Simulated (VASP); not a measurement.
# KNaICl (Pm) in VASP: a series of runs

The runs below take KNaICl through single point, with PBEsol.

All numbers are computed with VASP 6.6.1; they aren't measurements. Logs are shortened: lines on timing, memory, paths and dates and some standing lists are left out, and cuts for length are marked.

### 1 The cell of the first run

Symmetry: Pm, No. 6, monoclinic system. The conventional cell has a = 4.426 Å, b = 4.426 Å, c = 6.685 Å, α = 90.00°, β = 90.00°, γ = 90.00°. Within 4.1 Å of K (site symmetry m) lie 4 Cl at 3.11 to 3.20 Å and 2 I at 3.35 to 3.39 Å and 2 Na at 3.89 Å. Within 3.0 Å of Na (site symmetry m) lie 1 Cl at 2.28 Å. I (site symmetry m) has 4 Na at 3.18 to 3.25 Å and 2 K at 3.35 to 3.39 Å and 2 Cl at 4.12 Å within 4.2 Å. Cl (site symmetry m) has 1 Na at 2.28 Å and 4 K at 3.11 to 3.20 Å within 3.2 Å.

### 2 Single point, PBEsol (atoms displaced along several vibrational modes)

Input file INCAR:

```
ALGO     = Normal         # electronic algorithm
EDIFF    = 1E-6           # SCF threshold, eV
ENCUT    = 500            # plane-wave cutoff, eV
GGA      = PS             # functional
GGA_COMPAT= F            
ISIF     = 2              # what is computed and relaxed
ISMEAR   = 0              # smearing method
LASPH    = T              # aspherical terms in the spheres
LCHARG   = F              # write CHGCAR
LREAL    = F              # projectors in reciprocal space
LWAVE    = F              # write WAVECAR
NBANDS   = 23             # bands
NELM     = 120            # most SCF steps
PREC     = Accurate       # precision mode
SIGMA    = 0.05           # smearing width, eV
```

Input file KPOINTS:

```
k-points
0
Gamma
  4 4 2
```

Input file POSCAR:

```
KNaICl
1.0
    4.4261020103      0.0000000000      0.0000000000
    0.0000000000      4.4261020103      0.0000000000
    0.0000000000      0.0000000000      6.6848318089
K Na I Cl
1 1 1 1
Direct
    0.4304579968      0.5000000000      0.4996922723
    0.0218204774      0.0000000000     -0.1047146765
    0.5331191738      0.5000000000      0.0026247333
   -0.0560125484      0.0000000000      0.5588521154
```

Potentials or basis: VASP PAW PBE potentials, release 64 (K_sv, Na_pv, I, Cl).

Command:

```
$ cat potpaw_PBE.64/K_sv/POTCAR potpaw_PBE.64/Na_pv/POTCAR potpaw_PBE.64/I/POTCAR potpaw_PBE.64/Cl/POTCAR > POTCAR
$ mpirun -np 1 vasp_std > vasp.out
```

OUTCAR:

```text
EDIFF = 1E-6
   ENCUT = 500
   GGA = PS
   ISIF = 2
   ISMEAR = 0
   LASPH = T
   LREAL = F
   NELM = 120
   PREC = Accurate

 ion  position               nearest neighbor table
   1  0.430  0.500  0.500-   4 3.11   4 3.11   4 3.20   4 3.20   3 3.35   3 3.39
   2  0.022  0.000  0.895-   4 2.28   3 3.18   3 3.18
   3  0.533  0.500  0.003-   2 3.18   2 3.18   1 3.35   1 3.39
   4  0.944  0.000  0.559-   2 2.28   1 3.11   1 3.11   1 3.20   1 3.20

  LATTYP: Found a simple tetragonal cell.
 ALAT       =     4.4261020103
 C/A-ratio  =     1.5103203210

  Lattice vectors:

 A1 = (   4.4261020103,   0.0000000000,   0.0000000000)
 A2 = (   0.0000000000,   4.4261020103,   0.0000000000)
 A3 = (   0.0000000000,   0.0000000000,   6.6848318089)

Analysis of symmetry for initial positions (statically):
=====================================================================
 Subroutine PRICEL returns:
 Original cell was already a primitive cell.

 Routine SETGRP: Setting up the symmetry group for a
 simple tetragonal supercell.

 Subroutine GETGRP returns: Found  2 space group operations
 (whereof  2 operations were pure point group operations)
 out of a pool of 16 trial point group operations.

The static configuration has the point symmetry C_1h.

Analysis of symmetry for dynamics (positions and initial velocities):
=====================================================================
 Subroutine PRICEL returns:
 Original cell was already a primitive cell.

 Routine SETGRP: Setting up the symmetry group for a
 simple tetragonal supercell.

 Subroutine GETGRP returns: Found  2 space group operations
 (whereof  2 operations were pure point group operations)
 out of a pool of 16 trial point group operations.

The dynamic configuration has the point symmetry C_1h.

 Subroutine INISYM returns: Found  2 space group operations
 (whereof  2 operations are pure point group operations),
 and found     1 'primitive' translations

----------------------------------------------------------------------------------------

                                     Primitive cell

  volume of cell :     130.9584

  direct lattice vectors                    reciprocal lattice vectors
     4.426102010  0.000000000  0.000000000     0.225932434  0.000000000  0.000000000
     0.000000000  4.426102010  0.000000000     0.000000000  0.225932434  0.000000000
[... 81 lines left out ...]
   NELM   =    120;   NELMIN=  2; NELMDL= -5     # of ELM steps
   EDIFF  = 0.1E-05   stopping-criterion for ELM
   LREAL  =      F    real-space projection
   EDIFFG = 0.1E-04   stopping-criterion for IOM
   NSW    =      0    number of steps for IOM
   IBRION =     -1    ionic relax: 0-MD 1-quasi-New 2-CG
   NFREE  =      0    steps in history (QN), initial steepest desc. (CG)
   ISIF   =      2    stress and relaxation
   ISYM   =      2    0-nonsym 1-usesym 2-fastsym
   POTIM  = 0.5000    time-step for ionic-motion
   TEBEG  =    0.0;   TEEND  =   0.0 temperature during run
   PSTRESS=    0.0 pullay stress
   NELECT =      30.0000    total number of electrons
   NUPDOWN=      -1.0000    fix difference up-down
   EMIN   =  10.00;   EMAX   =-10.00  energy-range for DOS
   EFERMI =   0.00;   METHOD = LEGACY
   ISMEAR =     0;   SIGMA  =   0.05  broadening in eV -4-tet -1-fermi 0-gaus
   EFERMI_NEDOS =   21; number of points for ismear=-14 and -15
   IALGO  =     38    algorithm
   IMIX   =      4    mixing-type and parameters
     AMIX     =   0.40;   BMIX     =  1.00
     AMIX_MAG =   1.60;   BMIX_MAG =  1.00
  volume/ion in A,a.u.               =      32.74       220.94
  Fermi-wavevector in a.u.,A,eV,Ry     =   1.001700  1.892938 13.652113  1.003402
  Thomas-Fermi vector in A             =   2.134139
   LORBIT       =      0    0 simple, 1 ext, 2 COOP (PROOUT), +10 PAW based schemes
   GGA     = PS    functional components
   LHFCALC =     F    Hartree Fock is set to
   AEXX    =    0.0000 exact exchange contribution
   IVDW    =     0    specifies the selected vdW correction
   LEPSILON=     F    determine dielectric tensor
   LRPA    =     F    only Hartree local field effects (RPA)
 non-spin polarized calculation
 Gauss-broadening in eV      SIGMA  =   0.05
  energy-cutoff  :      500.00
  volume of cell :      130.96
 maximum number of plane-waves:      3344
   NGX = 17   NGY = 17   NGZ = 25

 number of electron      30.0000006 magnetization

 Free energy of the ion-electron system (eV)
  ---------------------------------------------------
  ext. energy  EPLUGINS =         0.00000000
  ---------------------------------------------------
  free energy    TOTEN  =       -12.26778652 eV

  energy without entropy =      -12.26778652  energy(sigma->0) =      -12.26778652

 E-fermi :   0.0446     XC(G=0):  -7.6772

 val. band max:       -0.1657959952   @ k =   0.5000   0.0000   0.0000
 cond. band min:       3.6865536874   @ k =   0.0000   0.0000   0.0000
 fundamental gap:      3.8523496826
 Fermi energy:         0.0446004523

 k-point     1 :       0.0000    0.0000    0.0000
  band No.  band energies     occupation
      1     -28.2853      2.00000
      2     -22.0268      2.00000
      3     -21.9778      2.00000
      4     -21.9768      2.00000
      5     -13.3076      2.00000
      6     -11.9114      2.00000
[... 457 lines left out ...]
     22       8.3594      0.00000
     23       9.6449      0.00000

------------------------ aborting loop because EDIFF is reached ----------------------------------------

  FORCE on cell =-STRESS in cart. coord.  units (eV):
  Direction    XX          YY          ZZ          XY          YZ          ZX
  --------------------------------------------------------------------------------------
  -------------------------------------------------------------------------------------
  Total       -0.0969172      0.0422983      4.9161622      0.0000000      0.0000000      0.1593219
  in kB       -1.1857093      0.5174884     60.1455449      0.0000000      0.0000000      1.9491841
  external PRESSURE =      19.8257747 kB  Pullay stress =       0.0000000 kB

 VOLUME and BASIS-vectors are now :
 -----------------------------------------------------------------------------
  energy-cutoff  :      500.00
  volume of cell :      130.96
      direct lattice vectors                 reciprocal lattice vectors
     4.426102010  0.000000000  0.000000000     0.225932434  0.000000000  0.000000000
     0.000000000  4.426102010  0.000000000     0.000000000  0.225932434  0.000000000
     0.000000000  0.000000000  6.684831809     0.000000000  0.000000000  0.149592395

 POSITION                                       TOTAL-FORCE (eV/Angst)
 -----------------------------------------------------------------------------------
      1.90525      2.21305      3.34036         0.074645      0.000000     -0.061892
      0.09658      0.00000      5.98483         0.226924      0.000000      1.798239
      2.35964      2.21305      0.01755        -0.093352      0.000000      0.025214
      4.17818      0.00000      3.73583        -0.208217      0.000000     -1.761560
 -----------------------------------------------------------------------------------
    total drift:                               -0.000482     -0.000000      0.000304

  FREE ENERGIE OF THE ION-ELECTRON SYSTEM (eV)
  ---------------------------------------------------
  free  energy   TOTEN  =       -12.2677865165 eV

  energy  without entropy=      -12.2677865165  energy(sigma->0) =      -12.26778652
```

Run time: 31 s. Hardware: 1 thread of Intel Xeon 8481C, shared host; peak memory 0.25 GiB.

Results:

```yaml
Free_energy: -12.2678 eV
Pressure: 2.0 GPa
Largest_force: 1.813 eV/Å
Band_gap_on_the_k_mesh: 3.85 eV (least direct gap 3.96 eV)
```

Forces in eV/Å, atoms in the order of the input:
```
K    0.075  0.000 -0.062
Na   0.227  0.000  1.798
I   -0.093  0.000  0.025
Cl  -0.208  0.000 -1.762
```

Stress tensor (GPa, compression positive):
```
-0.12  0.00  0.19
 0.00  0.05  0.00
 0.19  0.00  6.01
```

Levels at points of the mesh, in eV from the valence-band top:
| k point | band 11 | band 12 | band 13 | band 14 | band 15 | band 16 | band 17 | band 18 | band 19 | band 20 |
| --- | --- | --- | --- | --- | --- | --- | --- | --- | --- | --- |
| (0.00, 0.00, 0.00) | -1.27 | -1.27 | -0.47 | -0.13 | -0.10 | 3.85 | 5.59 | 5.87 | 7.42 | 7.68 |
| (0.50, 0.00, 0.00) | -1.87 | -1.44 | -1.41 | -0.52 | 0.00 | 5.80 | 6.15 | 7.01 | 7.25 | 8.05 |
| (0.00, 0.50, 0.00) | -1.89 | -1.47 | -1.32 | -0.58 | -0.02 | 5.84 | 6.05 | 6.94 | 7.28 | 7.84 |
| (0.50, 0.50, 0.00) | -1.84 | -1.51 | -1.10 | -1.06 | -0.40 | 4.86 | 5.59 | 5.64 | 7.02 | 9.02 |
| (0.00, 0.00, 0.50) | -1.30 | -1.25 | -1.08 | -0.15 | -0.15 | 4.79 | 5.71 | 5.92 | 6.59 | 7.99 |
| (0.50, 0.00, 0.50) | -2.10 | -1.41 | -1.05 | -0.66 | -0.02 | 5.37 | 5.88 | 7.58 | 7.87 | 8.09 |
| (0.00, 0.50, 0.50) | -2.12 | -1.42 | -0.98 | -0.65 | -0.03 | 5.43 | 5.81 | 7.38 | 7.81 | 8.45 |
| (0.50, 0.50, 0.50) | -1.75 | -1.60 | -1.26 | -1.15 | -0.67 | 5.23 | 6.84 | 7.03 | 7.10 | 7.33 |

Caveat: the k points lie up to 0.47 Å⁻¹ apart; the cell differs from its parent crystal (atoms displaced along several vibrational modes); the PAW data sets were made with another functional, which shifts forces and pressure a little; spin-orbit coupling is left out, which moves the levels of the heavy elements. A k mesh can miss the band edges.

### 3 Single point, PBEsol (atoms displaced along several vibrational modes)

Input file INCAR:

```
ALGO = Normal
EDIFF = 1E-6
ENCUT = 500
GGA = PS
GGA_COMPAT = False
ISIF = 2
ISMEAR = 0
LASPH = True
LCHARG = False
LREAL = False
LWAVE = False
NBANDS = 23
NELM = 120
PREC = Accurate
SIGMA = 0.05
```

KPOINTS is that of step 2.

Input file POSCAR:

```
KNaICl
1.0
    4.4261020103      0.0000000000      0.0000000000
    0.0000000000      4.4261020103      0.0000000000
    0.0000000000      0.0000000000      6.6848318089
K Na I Cl
1 1 1 1
Direct
    0.4768193323      0.5000000000      0.4999384545
    0.0072734925      0.0000000000     -0.0209429353
    0.5110397246      0.5000000000      0.0005249467
   -0.0186708495      0.0000000000      0.5117704231
```

Potentials or basis: VASP PAW PBE potentials, release 64 (K_sv, Na_pv, I, Cl).

Command:

```
$ cat potpaw_PBE.64/K_sv/POTCAR potpaw_PBE.64/Na_pv/POTCAR potpaw_PBE.64/I/POTCAR potpaw_PBE.64/Cl/POTCAR > POTCAR
$ mpirun -np 1 vasp_std > vasp.out
```

It took 33 s on 1 thread of Intel Xeon 8481C, shared host; peak memory 0.25 GiB.

It converged, with:

| Quantity | Value |
| --- | --- |
| Free energy | -12.5201 eV |
| Pressure | 0.1 GPa |
| Largest force | 0.103 eV/Å |
| Band gap on the k mesh | 4.01 eV (least direct gap 4.05 eV) |

Forces in eV/Å, atoms in the order of the input:
```
K    0.020  0.000 -0.002
Na  -0.004  0.000 -0.103
I   -0.031  0.000  0.016
Cl   0.014  0.000  0.089
```

Stress tensor (GPa, compression positive):
```
 0.05  0.00 -0.05
 0.00  0.07  0.00
-0.05  0.00  0.14
```

Levels at points of the mesh, in eV from the valence-band top:
| k point | band 12 | band 13 | band 14 | band 15 | band 16 | band 17 | band 18 | band 19 |
| --- | --- | --- | --- | --- | --- | --- | --- | --- |
| (0.00, 0.00, 0.00) | -0.53 | -0.09 | -0.05 | -0.04 | 4.01 | 5.92 | 6.25 | 7.71 |
| (0.50, 0.00, 0.00) | -0.89 | -0.67 | -0.43 | 0.00 | 6.23 | 6.30 | 7.18 | 7.55 |
| (0.00, 0.50, 0.00) | -0.87 | -0.67 | -0.44 | 0.00 | 6.22 | 6.31 | 7.18 | 7.56 |
| (0.50, 0.50, 0.00) | -0.73 | -0.65 | -0.65 | -0.21 | 4.85 | 5.75 | 5.76 | 7.48 |
| (0.00, 0.00, 0.50) | -0.46 | -0.46 | -0.15 | -0.15 | 4.99 | 6.18 | 6.51 | 6.65 |
| (0.50, 0.00, 0.50) | -0.67 | -0.51 | -0.46 | -0.02 | 5.58 | 5.97 | 8.26 | 8.28 |
| (0.00, 0.50, 0.50) | -0.67 | -0.51 | -0.45 | -0.02 | 5.59 | 5.97 | 8.12 | 8.44 |
| (0.50, 0.50, 0.50) | -0.83 | -0.83 | -0.78 | -0.54 | 5.46 | 7.16 | 7.18 | 7.54 |

Caveat: the k points lie up to 0.47 Å⁻¹ apart; the cell differs from its parent crystal (atoms displaced along several vibrational modes); the PAW data sets were made with another functional, which shifts forces and pressure a little; spin-orbit coupling is left out, which moves the levels of the heavy elements. A k mesh can miss the band edges.
